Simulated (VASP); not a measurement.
# YVO4 (I4_1/amd) in VASP: single point with PBE

Aim: the single point of YVO4 with PBE.

All numbers are computed with VASP 6.6.1; they aren't measurements. Logs are shortened: lines on timing, memory, paths and dates and some standing lists are left out, and cuts for length are marked.

## (1) The structure

Symmetry: I4_1/amd, No. 141, tetragonal system. Conventional cell: a = 7.190 Å, b = 7.190 Å, c = 6.313 Å, α = 90.00°, β = 90.00°, γ = 90.00°. Y (site symmetry -4m2) has 8 O at 2.32 to 2.45 Å as nearest neighbours. V (site symmetry -4m2) is surrounded by 4 O at 1.72 Å. O (site symmetry m) is surrounded by 1 V at 1.72 Å.

## (2) Single point, PBE

Contents of INCAR:

```
SYSTEM = YVO4
PREC     = Accurate       ! precision mode
ENCUT    = 520            ! plane-wave cutoff, eV
EDIFF    = 1E-7           ! SCF threshold, eV
ISMEAR   = 0              ! smearing method
SIGMA    = 0.05           ! smearing width, eV
LREAL    = .False.        ! projectors in reciprocal space
LASPH    = .True.         ! aspherical terms in the spheres
NELM     = 100            ! most SCF steps
ALGO     = Fast           ! electronic algorithm
ISIF     = 2              ! what is computed and relaxed
LWAVE    = .False.        ! write WAVECAR
LCHARG   = .False.        ! write CHGCAR
GGA      = PE             ! functional
NBANDS   = 60             ! bands
```

Contents of KPOINTS:

```
regular mesh
0
Gamma
  6 6 6
  0 0 0
```

Contents of POSCAR:

```
YVO4
1.0
   -3.5947850561      3.5947850561      3.1564005119
    3.5947850561     -3.5947850561      3.1564005119
    3.5947850561      3.5947850561     -3.1564005119
Y V O
2 2 8
Direct
    0.0000000000      0.0000000000      0.0000000000
    0.7500000000      0.2500000000      0.5000000000
    0.5000000000      0.5000000000      0.0000000000
    0.2500000000      0.7500000000      0.5000000000
    0.5101548919      0.3261609240      0.1839939679
    0.0761609240      0.3921669561      0.3160060321
    0.1421669561      0.3261609240      0.8160060321
    0.0761609240      0.7601548919      0.6839939679
    0.2398451081      0.9238390760      0.3160060321
    0.6738390760      0.4898451081      0.8160060321
    0.6078330439      0.9238390760      0.6839939679
    0.6738390760      0.8578330439      0.1839939679
```

Potentials or basis: VASP PAW PBE potentials, release 64 (Y_sv, V_sv, O).

Run with:

```sh
cat potpaw_PBE.64/Y_sv/POTCAR potpaw_PBE.64/V_sv/POTCAR potpaw_PBE.64/O/POTCAR > POTCAR
mpirun -np 1 vasp_std > vasp.out
```

OUTCAR:

```text
SYSTEM = YVO4
   PREC = Accurate
   ENCUT = 520
   EDIFF = 1E-7
   ISMEAR = 0
   LREAL = .False.
   LASPH = .True.
   NELM = 100
   ISIF = 2
   GGA = PE

 ion  position               nearest neighbor table
   1  0.000  0.000  0.000-   6 2.32   8 2.32   9 2.32  11 2.32   7 2.45   5 2.45  12 2.45  10 2.45
                             3 3.16   3 3.16   2 3.93   2 3.93   2 3.93   2 3.93
   2  0.750  0.250  0.500-   5 2.32   7 2.32  10 2.32  12 2.32   6 2.45  11 2.45   8 2.45   9 2.45
                             4 3.16   4 3.16   1 3.93   1 3.93   1 3.93   1 3.93
   3  0.500  0.500  0.000-   5 1.72   7 1.72  10 1.72  12 1.72   1 3.16   1 3.16
   4  0.250  0.750  0.500-   6 1.72   8 1.72   9 1.72  11 1.72   2 3.16   2 3.16
   5  0.510  0.326  0.184-   3 1.72   2 2.32   1 2.45
   6  0.076  0.392  0.316-   4 1.72   1 2.32   2 2.45
   7  0.142  0.326  0.816-   3 1.72   2 2.32   1 2.45
   8  0.076  0.760  0.684-   4 1.72   1 2.32   2 2.45
   9  0.240  0.924  0.316-   4 1.72   1 2.32   2 2.45
  10  0.674  0.490  0.816-   3 1.72   2 2.32   1 2.45
  11  0.608  0.924  0.684-   4 1.72   1 2.32   2 2.45
  12  0.674  0.858  0.184-   3 1.72   2 2.32   1 2.45

  LATTYP: Found a body centered tetragonal cell.
 ALAT       =     7.1895701122
 C/A-ratio  =     0.8780498591

  Lattice vectors:

 A1 = (  -3.5947850561,   3.5947850561,   3.1564005119)
 A2 = (   3.5947850561,  -3.5947850561,   3.1564005119)
 A3 = (   3.5947850561,   3.5947850561,  -3.1564005119)

Analysis of symmetry for initial positions (statically):
=====================================================================
 Subroutine PRICEL returns:
 Original cell was already a primitive cell.

 Routine SETGRP: Setting up the symmetry group for a
 body centered tetragonal supercell.

 Subroutine GETGRP returns: Found 16 space group operations
 (whereof  8 operations were pure point group operations)
 out of a pool of 16 trial point group operations.

The static configuration has the point symmetry D_2d.
 The point group associated with its full space group is D_4h.

Analysis of symmetry for dynamics (positions and initial velocities):
=====================================================================
 Subroutine PRICEL returns:
 Original cell was already a primitive cell.

 Routine SETGRP: Setting up the symmetry group for a
 body centered tetragonal supercell.

 Subroutine GETGRP returns: Found 16 space group operations
 (whereof  8 operations were pure point group operations)
 out of a pool of 16 trial point group operations.

The dynamic configuration has the point symmetry D_2d.
[... 135 lines left out ...]
   ISMEAR =     0;   SIGMA  =   0.05  broadening in eV -4-tet -1-fermi 0-gaus
   EFERMI_NEDOS =   21; number of points for ismear=-14 and -15
   IALGO  =     68    algorithm
   IMIX   =      4    mixing-type and parameters
     AMIX     =   0.40;   BMIX     =  1.00
     AMIX_MAG =   1.60;   BMIX_MAG =  1.00
  volume/ion in A,a.u.               =      13.60        91.75
  Fermi-wavevector in a.u.,A,eV,Ry     =   1.371827  2.592377 25.604920  1.881909
  Thomas-Fermi vector in A             =   2.497489
   LORBIT       =      0    0 simple, 1 ext, 2 COOP (PROOUT), +10 PAW based schemes
   GGA     = PE    functional components
   LHFCALC =     F    Hartree Fock is set to
   AEXX    =    0.0000 exact exchange contribution
   IVDW    =     0    specifies the selected vdW correction
   LEPSILON=     F    determine dielectric tensor
   LRPA    =     F    only Hartree local field effects (RPA)
 non-spin polarized calculation
 RMM-DIIS sequential band-by-band and
 Gauss-broadening in eV      SIGMA  =   0.05
  energy-cutoff  :      520.00
  volume of cell :      163.15
 maximum number of plane-waves:      4414
 NGX is ok and might be reduce to    48
   NGX = 23   NGY = 23   NGZ = 23

 number of electron      96.0000012 magnetization

 Free energy of the ion-electron system (eV)
  ---------------------------------------------------
  ext. energy  EPLUGINS =         0.00000000
  ---------------------------------------------------
  free energy    TOTEN  =      -107.19188791 eV

  energy without entropy =     -107.19188791  energy(sigma->0) =     -107.19188791

 E-fermi :   1.6412     XC(G=0): -10.0788

 val. band max:        1.2458103382   @ k =   0.0000   0.0000   0.0000
 cond. band min:       4.1311242820   @ k =   0.0000   0.0000   0.0000
 fundamental gap:      2.8853139438
 Fermi energy:         1.6411825791

 k-point     1 :       0.0000    0.0000    0.0000
  band No.  band energies     occupation
      1     -62.3759      2.00000
      2     -62.3755      2.00000
      3     -38.6646      2.00000
      4     -38.6436      2.00000
      5     -36.4467      2.00000
      6     -36.4466      2.00000
[... 1501 lines left out ...]
     59       8.3613      0.00000
     60       8.6689      0.00000

 [... further k-points ...]

------------------------ aborting loop because EDIFF is reached ----------------------------------------

  FORCE on cell =-STRESS in cart. coord.  units (eV):
  Direction    XX          YY          ZZ          XY          YZ          ZX
  --------------------------------------------------------------------------------------
  -------------------------------------------------------------------------------------
  Total        0.4716268      0.4716268      0.7561015      0.0000000      0.0000000      0.0000000
  in kB        4.6313876      4.6313876      7.4249368      0.0000000      0.0000000      0.0000000
  external PRESSURE =       5.5625707 kB  Pullay stress =       0.0000000 kB

 VOLUME and BASIS-vectors are now :
 -----------------------------------------------------------------------------
  energy-cutoff  :      520.00
  volume of cell :      163.15
      direct lattice vectors                 reciprocal lattice vectors
    -3.594785056  3.594785056  3.156400512     0.000000000  0.139090375  0.158408288
     3.594785056 -3.594785056  3.156400512     0.139090375  0.000000000  0.158408288
     3.594785056  3.594785056 -3.156400512     0.139090375  0.139090375  0.000000000

 POSITION                                       TOTAL-FORCE (eV/Angst)
 -----------------------------------------------------------------------------------
      0.00000      0.00000      0.00000         0.000000     -0.000000      0.000000
      0.00000      3.59479      1.57820         0.000000     -0.000000      0.000000
      0.00000      0.00000      3.15640         0.000000     -0.000000      0.000000
      3.59479      0.00000      1.57820         0.000000     -0.000000      0.000000
      0.00000      1.32284      2.05899         0.000000      0.118902     -0.093080
      2.27195      0.00000      0.48079        -0.118902     -0.000000     -0.093080
      3.59479      2.27195     -1.09741        -0.000000     -0.118902     -0.093080
      4.91762      0.00000      0.48079         0.118902     -0.000000     -0.093080
      3.59479     -1.32284      2.67561         0.000000     -0.118902      0.093080
      2.27195      3.59479      1.09741        -0.118902     -0.000000      0.093080
      3.59479      1.32284      2.67561         0.000000      0.118902      0.093080
      1.32284      0.00000      4.25381         0.118902     -0.000000      0.093080
 -----------------------------------------------------------------------------------
    total drift:                                0.000000      0.000000     -0.000000

  FREE ENERGIE OF THE ION-ELECTRON SYSTEM (eV)
  ---------------------------------------------------
  free  energy   TOTEN  =      -107.1918879052 eV

  energy  without entropy=     -107.1918879052  energy(sigma->0) =     -107.19188791
```

OSZICAR:

```text
N       E                     dE             d eps       ncg     rms          rms(c)
DAV:   1     0.103842567896E+04    0.10384E+04   -0.53666E+04  3640   0.164E+03
DAV:   2    -0.418930672791E+02   -0.10803E+04   -0.10397E+04  4344   0.464E+02
DAV:   3    -0.133366469631E+03   -0.91473E+02   -0.90877E+02  4384   0.141E+02
[... 17 lines left out ...]
RMM:  21    -0.107191888923E+03    0.21291E-05   -0.74405E-06  6089   0.872E-03    0.211E-02
RMM:  22    -0.107191887807E+03    0.11163E-05   -0.37225E-06  5927   0.630E-03    0.112E-02
RMM:  23    -0.107191887725E+03    0.82218E-07   -0.12587E-06  4907   0.380E-03    0.618E-03
RMM:  24    -0.107191887839E+03   -0.11473E-06   -0.65693E-07  4043   0.263E-03    0.473E-03
RMM:  25    -0.107191887905E+03   -0.65686E-07   -0.53095E-07  4097   0.269E-03
   1 F= -.10719189E+03 E0= -.10719189E+03  d E =-.917858E-31
```

stdout:

```text
[... 50 lines left out ...]
 num prob  num prob  num prob  num prob  num prob  num prob  num prob  num prob  num pr
```

It took 12 min on 1 thread of Intel Xeon Platinum 8559C (Emerald Rapids), shared host; peak memory 0.49 GiB.

What came out:

```yaml
Free_energy: -107.1919 eV
Pressure: 0.6 GPa
Largest_force: 0.151 eV/Å
Band_gap_on_the_k_mesh: 2.89 eV, direct
```

Forces on the atoms (eV/Å):
```
Y    0.000  0.000  0.000
Y    0.000  0.000  0.000
V    0.000  0.000  0.000
V    0.000  0.000  0.000
O    0.000  0.119 -0.093
O   -0.119  0.000 -0.093
O    0.000 -0.119 -0.093
O    0.119  0.000 -0.093
O    0.000 -0.119  0.093
O   -0.119  0.000  0.093
O    0.000  0.119  0.093
O    0.119  0.000  0.093
```

Stress tensor (GPa, compression positive):
```
0.46 0.00 0.00
0.00 0.46 0.00
0.00 0.00 0.74
```

Levels at points of the mesh, in eV from the valence-band top:
| k point | band 46 | band 47 | band 48 | band 49 | band 50 | band 51 |
| --- | --- | --- | --- | --- | --- | --- |
| (0.00, 0.00, 0.00) | -0.39 | -0.39 | 0.00 | 2.89 | 3.55 | 3.78 |
| (0.50, 0.00, 0.00) | -0.73 | -0.17 | -0.14 | 3.60 | 3.69 | 3.69 |
| (0.50, 0.50, 0.00) | -0.75 | -0.35 | -0.35 | 3.54 | 3.54 | 3.71 |
| (0.50, 0.50, 0.50) | -0.79 | -0.57 | -0.57 | 3.59 | 3.59 | 3.87 |

A k mesh can miss the band edges.
